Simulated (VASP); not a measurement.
# LuSi2 (P6/mmm) in VASP: electric field gradients with PBEsol

Aim: the electric field gradients of LuSi2 with PBEsol.

Everything below comes from runs of VASP 6.6.1. Logs are shortened: lines on timing, memory, paths and dates and some standing lists are left out, and cuts for length are marked.

## Step 1: The cell of the first run

It takes space group P6/mmm (No. 191, hexagonal). The conventional cell has a = 4.089 Å, b = 4.089 Å, c = 3.796 Å, α = 90.00°, β = 90.00°, γ = 120.00°. Within 4.1 Å of Lu (site symmetry 6/mmm) lie 12 Si at 3.03 Å and 8 Lu at 3.80 to 4.09 Å. Within 3.1 Å of Si (site symmetry -6m2) lie 3 Si at 2.36 Å and 6 Lu at 3.03 Å.

## Step 2: Electric field gradients, PBEsol

Contents of INCAR:

```
PREC = Accurate
ENCUT = 520
EDIFF = 1E-8
ISMEAR = -1
SIGMA = 0.05
LREAL = F
LASPH = T
NELM = 60
ALGO = Normal
ISIF = 2
LWAVE = F
LCHARG = F
GGA = PS
LEFG = T
NBANDS = 24
```

Contents of KPOINTS:

```
regular mesh
0
Gamma
  9 9 8
```

Contents of POSCAR:

```
LuSi2
1.0
    4.0893360604      0.0000000000      0.0000000000
   -2.0446680302      3.5414689129      0.0000000000
    0.0000000000      0.0000000000      3.7962180000
Lu Si
1 2
Direct
    0.0000000000      0.0000000000      0.0000000000
    0.3333333333      0.6666666667      0.5000000000
    0.6666666667      0.3333333333      0.5000000000
```

Potentials or basis: VASP PAW PBE potentials, release 64 (Lu, Si).

Command:

```console
> cat potpaw_PBE.64/Lu/POTCAR potpaw_PBE.64/Si/POTCAR > POTCAR
> mpirun -np 1 vasp_std > vasp.out
```

OUTCAR:

```text
PREC = Accurate
   ENCUT = 520
   EDIFF = 1E-8
   ISMEAR = -1
   LREAL = F
   LASPH = T
   NELM = 60
   ISIF = 2
   GGA = PS

 ion  position               nearest neighbor table
   1  0.000  0.000  0.000-   2 3.03   3 3.03   2 3.03   3 3.03   2 3.03   2 3.03   3 3.03   3 3.03
                             3 3.03   3 3.03   2 3.03   2 3.03
   2  0.333  0.667  0.500-   3 2.36   3 2.36   3 2.36   1 3.03   1 3.03   1 3.03   1 3.03   1 3.03
                             1 3.03
   3  0.667  0.333  0.500-   2 2.36   2 2.36   2 2.36   1 3.03   1 3.03   1 3.03   1 3.03   1 3.03
                             1 3.03

  LATTYP: Found a hexagonal cell.
 ALAT       =     4.0893360604
 C/A-ratio  =     0.9283213568

  Lattice vectors:

 A1 = (   4.0893360604,   0.0000000000,   0.0000000000)
 A2 = (  -2.0446680302,   3.5414689129,   0.0000000000)
 A3 = (   0.0000000000,   0.0000000000,   3.7962180000)

Analysis of symmetry for initial positions (statically):
=====================================================================
 Subroutine PRICEL returns:
 Original cell was already a primitive cell.

 Routine SETGRP: Setting up the symmetry group for a
 hexagonal supercell.

 Subroutine GETGRP returns: Found 24 space group operations
 (whereof 24 operations were pure point group operations)
 out of a pool of 24 trial point group operations.

The static configuration has the point symmetry D_6h.

Analysis of symmetry for dynamics (positions and initial velocities):
=====================================================================
 Subroutine PRICEL returns:
 Original cell was already a primitive cell.

 Routine SETGRP: Setting up the symmetry group for a
 hexagonal supercell.

 Subroutine GETGRP returns: Found 24 space group operations
 (whereof 24 operations were pure point group operations)
 out of a pool of 24 trial point group operations.

The dynamic configuration has the point symmetry D_6h.

 Subroutine INISYM returns: Found 24 space group operations
 (whereof 24 operations are pure point group operations),
 and found     1 'primitive' translations

----------------------------------------------------------------------------------------

                                     Primitive cell

  volume of cell :      54.9778

  direct lattice vectors                    reciprocal lattice vectors
     4.089336060  0.000000000  0.000000000     0.244538474  0.141184354  0.000000000
    -2.044668030  3.541468913  0.000000000     0.000000000  0.282368708  0.000000000
     0.000000000  0.000000000  3.796218000     0.000000000  0.000000000  0.263420067

  length of vectors
     4.089336060  4.089336060  3.796218000     0.282368708  0.282368708  0.263420067

  position of ions in fractional coordinates (direct lattice)
     0.000000000  0.000000000  0.000000000
     0.333333333  0.666666667  0.500000000
     0.666666667  0.333333333  0.500000000

  ion indices of the primitive-cell ions
   primitive index   ion index
                 1           1
                 2           2
                 3           3

----------------------------------------------------------------------------------------

 KPOINTS: regular mesh

Automatic generation of k-mesh.
 Grid dimensions read from file:
 generate k-points for:    9    9    8

 Generating k-lattice:

  Cartesian coordinates                     Fractional coordinates (reciprocal lattice)
     0.027170942  0.015687150  0.000000000     0.111111111  0.000000000  0.000000000
     0.000000000  0.031374301  0.000000000     0.000000000  0.111111111  0.000000000
     0.000000000  0.000000000  0.032927508     0.000000000  0.000000000  0.125000000

  Length of vectors
     0.031374301  0.031374301  0.032927508

  Shift w.r.t. Gamma in fractional coordinates (k-lattice)
     0.000000000  0.000000000  0.000000000

 Subroutine IBZKPT returns following result:
 ===========================================

 Found     60 irreducible k-points:

 Following reciprocal coordinates:
            Coordinates               Weight
  0.000000  0.000000  0.000000      1.000000
  0.111111  0.000000  0.000000      6.000000
  0.222222  0.000000  0.000000      6.000000
  0.333333  0.000000  0.000000      6.000000
  0.444444  0.000000  0.000000      6.000000
  0.111111  0.111111  0.000000      6.000000
[... 16 lines left out ...]
  0.333333  0.222222  0.125000     24.000000
  0.333333  0.333333  0.125000      4.000000
 [... further k-points ...]
   k-points           NKPTS =     60   k-points in BZ     NKDIM =     60   number of bands    NBANDS=     24
   number of dos      NEDOS =    301   number of ions     NIONS =      3
   total plane-waves  NPLWV =  25200
   dimension x,y,z NGX =    30 NGY =   30 NGZ =   28
   dimension x,y,z NGXF=    60 NGYF=   60 NGZF=   56
   ions per type =               1   2
   NGX,Y,Z   is equivalent  to a cutoff of  12.20, 12.20, 12.26 a.u.
   NGXF,Y,Z  is equivalent  to a cutoff of  24.39, 24.39, 24.52 a.u.
 SYSTEM =  unknown system
   PREC   = accura    normal or accurate (medium, high low for compatibility)
   ISTART =      0    job   : 0-new  1-cont  2-samecut
   ICHARG =      2    charge: 1-file 2-atom 10-const
   ISPIN  =      1    spin polarized calculation?
   LNONCOLLINEAR =      F non collinear calculations
   LSORBIT =      F    spin-orbit coupling
   LASPH  =      T    aspherical Exc in radial PAW
   ENCUT  =  520.0 eV  38.22 Ry    6.18 a.u.   7.60  7.60  7.06*2*pi/ulx,y,z
   NELM   =     60;   NELMIN=  2; NELMDL= -5     # of ELM steps
   EDIFF  = 0.1E-07   stopping-criterion for ELM
   LREAL  =      F    real-space projection
   EDIFFG = 0.1E-06   stopping-criterion for IOM
   NSW    =      0    number of steps for IOM
   IBRION =     -1    ionic relax: 0-MD 1-quasi-New 2-CG
   NFREE  =      0    steps in history (QN), initial steepest desc. (CG)
   ISIF   =      2    stress and relaxation
   ISYM   =      2    0-nonsym 1-usesym 2-fastsym
   POTIM  = 0.5000    time-step for ionic-motion
   TEBEG  =    0.0;   TEEND  =   0.0 temperature during run
   PSTRESS=    0.0 pullay stress
   NELECT =      33.0000    total number of electrons
   NUPDOWN=      -1.0000    fix difference up-down
   EMIN   =  10.00;   EMAX   =-10.00  energy-range for DOS
   EFERMI =   0.00;   METHOD = LEGACY
   ISMEAR =    -1;   SIGMA  =   0.05  broadening in eV -4-tet -1-fermi 0-gaus
   EFERMI_NEDOS =   21; number of points for ismear=-14 and -15
   IALGO  =     38    algorithm
   IMIX   =      4    mixing-type and parameters
     AMIX     =   0.40;   BMIX     =  1.00
     AMIX_MAG =   1.60;   BMIX_MAG =  1.00
  volume/ion in A,a.u.               =      18.33       123.67
  Fermi-wavevector in a.u.,A,eV,Ry     =   1.380968  2.609652 25.947306  1.907073
  Thomas-Fermi vector in A             =   2.505796
   LORBIT       =      0    0 simple, 1 ext, 2 COOP (PROOUT), +10 PAW based schemes
   GGA     = PS    functional components
   LHFCALC =     F    Hartree Fock is set to
   AEXX    =    0.0000 exact exchange contribution
   IVDW    =     0    specifies the selected vdW correction
   LEPSILON=     F    determine dielectric tensor
   LRPA    =     F    only Hartree local field effects (RPA)
 non-spin polarized calculation
  energy-cutoff  :      520.00
  volume of cell :       54.98
 maximum number of plane-waves:      1506
   NGX = 15   NGY = 15   NGZ = 15

 number of electron      33.0000003 magnetization

 Free energy of the ion-electron system (eV)
  ---------------------------------------------------
  ext. energy  EPLUGINS =         0.00000000
  ---------------------------------------------------
  free energy    TOTEN  =       -17.91643646 eV

  energy without entropy =      -17.90238467  energy(sigma->0) =      -17.90941056

 E-fermi :   6.6005     XC(G=0): -11.2431

 val. band max:        6.5992651290   @ k =   0.2222   0.1111   0.3750
 cond. band min:       6.6046699908   @ k =   0.2222   0.1111   0.2500
 fundamental gap:      0.0054048618
 Fermi energy:         6.6005122160

 k-point     1 :       0.0000    0.0000    0.0000
  band No.  band energies     occupation
      1     -49.7585      2.00000
      2     -20.4363      2.00000
      3     -20.4363      2.00000
      4     -20.3726      2.00000
      5      -5.7782      2.00000
      6       1.3796      2.00000
[... 16 lines left out ...]
     23      11.0079      0.00000
     24      11.0079      0.00000

 k-point     2 :       0.1111    0.0000    0.0000
  band No.  band energies     occupation
      1     -49.7582      2.00000
      2     -20.4466      2.00000
      3     -20.4387      2.00000
      4     -20.3712      2.00000
      5      -5.6230      2.00000
      6       1.3526      2.00000
[... 16 lines left out ...]
     23      11.2349      0.00000
     24      11.2589      0.00000

 k-point     3 :       0.2222    0.0000    0.0000
  band No.  band energies     occupation
      1     -49.7577      2.00000
      2     -20.4727      2.00000
      3     -20.4448      2.00000
      4     -20.3678      2.00000
      5      -5.1681      2.00000
      6       0.5447      2.00000
[... 16 lines left out ...]
     23      11.6966      0.00000
     24      11.9706      0.00000

 k-point     4 :       0.3333    0.0000    0.0000
  band No.  band energies     occupation
      1     -49.7571      2.00000
      2     -20.5019      2.00000
      3     -20.4516      2.00000
      4     -20.3639      2.00000
      5      -4.4472      2.00000
      6      -0.8474      2.00000
[... 16 lines left out ...]
     23      12.0425      0.00000
     24      12.6667      0.00000

 k-point     5 :       0.4444    0.0000    0.0000
  band No.  band energies     occupation
      1     -49.7567      2.00000
      2     -20.5208      2.00000
      3     -20.4561      2.00000
      4     -20.3614      2.00000
      5      -3.5564      2.00000
      6      -2.0855      2.00000
[... 451 lines left out ...]
 k-point    22 :       0.2222    0.2222    0.1250
  band No.  band energies     occupation
      1     -49.7564      2.00000
      2     -20.5004      2.00000
      3     -20.4638      2.00000
      4     -20.3806      2.00000
      5      -3.9572      2.00000
      6      -1.0081      2.00000
[... 16 lines left out ...]
     23      12.3710      0.00000
     24      12.7427      0.00000

 k-point    23 :       0.3333    0.2222    0.1250
  band No.  band energies     occupation
      1     -49.7561      2.00000
      2     -20.5069      2.00000
      3     -20.4750      2.00000
      4     -20.3784      2.00000
      5      -3.1500      2.00000
      6      -1.9085      2.00000
[... 16 lines left out ...]
     23      12.3211      0.00000
     24      13.6073      0.00000

 k-point    24 :       0.3333    0.3333    0.1250
  band No.  band energies     occupation
      1     -49.7560      2.00000
      2     -20.4940      2.00000
      3     -20.4940      2.00000
      4     -20.3776      2.00000
      5      -2.4528      2.00000
      6      -2.4528      2.00000
[... 16 lines left out ...]
     23      12.9734      0.00000
     24      13.6587      0.00000

 [... further k-points ...]
[... 5 lines left out ...]
  --------------------------------------------------------------------------------------
  -------------------------------------------------------------------------------------
  Total       -0.9819533     -0.9819533     -1.4944466      0.0000000      0.0000000      0.0000000
  in kB      -28.6163355    -28.6163355    -43.5515474      0.0000000      0.0000000      0.0000000
  external PRESSURE =     -33.5947395 kB  Pullay stress =       0.0000000 kB

 VOLUME and BASIS-vectors are now :
 -----------------------------------------------------------------------------
  energy-cutoff  :      520.00
  volume of cell :       54.98
      direct lattice vectors                 reciprocal lattice vectors
     4.089336060  0.000000000  0.000000000     0.244538474  0.141184354  0.000000000
    -2.044668030  3.541468913  0.000000000     0.000000000  0.282368708  0.000000000
     0.000000000  0.000000000  3.796218000     0.000000000  0.000000000  0.263420067

 POSITION                                       TOTAL-FORCE (eV/Angst)
 -----------------------------------------------------------------------------------
      0.00000      0.00000      0.00000         0.000000      0.000000      0.000000
     -0.00000      2.36098      1.89811        -0.000000      0.000000     -0.000000
      2.04467      1.18049      1.89811         0.000000     -0.000000      0.000000
 -----------------------------------------------------------------------------------
    total drift:                                0.000000     -0.000000      0.000000

  FREE ENERGIE OF THE ION-ELECTRON SYSTEM (eV)
  ---------------------------------------------------
  free  energy   TOTEN  =       -17.9164364552 eV

  energy  without entropy=      -17.9023846669  energy(sigma->0) =      -17.90941056

 Electric field gradients (V/A^2)
---------------------------------------------------------------------
 ion       V_xx      V_yy      V_zz      V_xy      V_xz      V_yz
---------------------------------------------------------------------
   1      37.714    37.715   -75.428     0.001    -0.000    -0.000
   2       4.787     4.787    -9.573     0.000    -0.000    -0.000
   3       4.787     4.787    -9.573     0.000    -0.000    -0.000
---------------------------------------------------------------------

 Electric field gradients after diagonalization (V/A^2)
 (convention: |V_zz| > |V_xx| > |V_yy|)
----------------------------------------------------------------------
 ion       V_xx      V_yy      V_zz     asymmetry (V_yy - V_xx)/ V_zz
----------------------------------------------------------------------
   1      37.715    37.713   -75.428       0.000
   2       4.787     4.787    -9.573       0.000
   3       4.787     4.787    -9.573       0.000
----------------------------------------------------------------------

           NMR quadrupolar parameters

 Cq : quadrupolar parameter    Cq=e*Q*V_zz/h
 eta: asymmetry parameters     (V_yy - V_xx)/ V_zz
 Q  : nuclear electric quadrupole moment in mb (millibarn)
----------------------------------------------------------------------
 ion       Cq(MHz)       eta       Q (mb)
----------------------------------------------------------------------
   1      -0.182       0.000       1.000
   2      -0.023       0.000       1.000
   3      -0.023       0.000       1.000
----------------------------------------------------------------------
```

It took 66 s on 1 thread of Oxide Virtual Turin-like, shared host; peak memory 0.19 GiB.

What came out:

```
Free energy                             : -17.9164 eV
Pressure                                : -3.4 GPa
Band gap on the k mesh                  : zero (an odd number of electrons rules out a gap without spin polarisation)
Largest electric field gradient by atom : Lu -75.4; Si -9.6 V/Å²
```

Electric field gradients, principal values (V/Å²):
```csv
atom,least,middle,greatest (by size)
1 Lu,37.713,37.715,-75.428
2 Si,4.787,4.787,-9.573
3 Si,4.787,4.787,-9.573
```

Caveat: the cell stands under tension; without QUAD_EFG the Cq values of the log hold for a quadrupole moment of 1 mb, not for the nuclei; the PAW data sets were made with another functional, which shifts forces and pressure a little; spin-orbit coupling is left out, which moves the levels of the heavy elements.
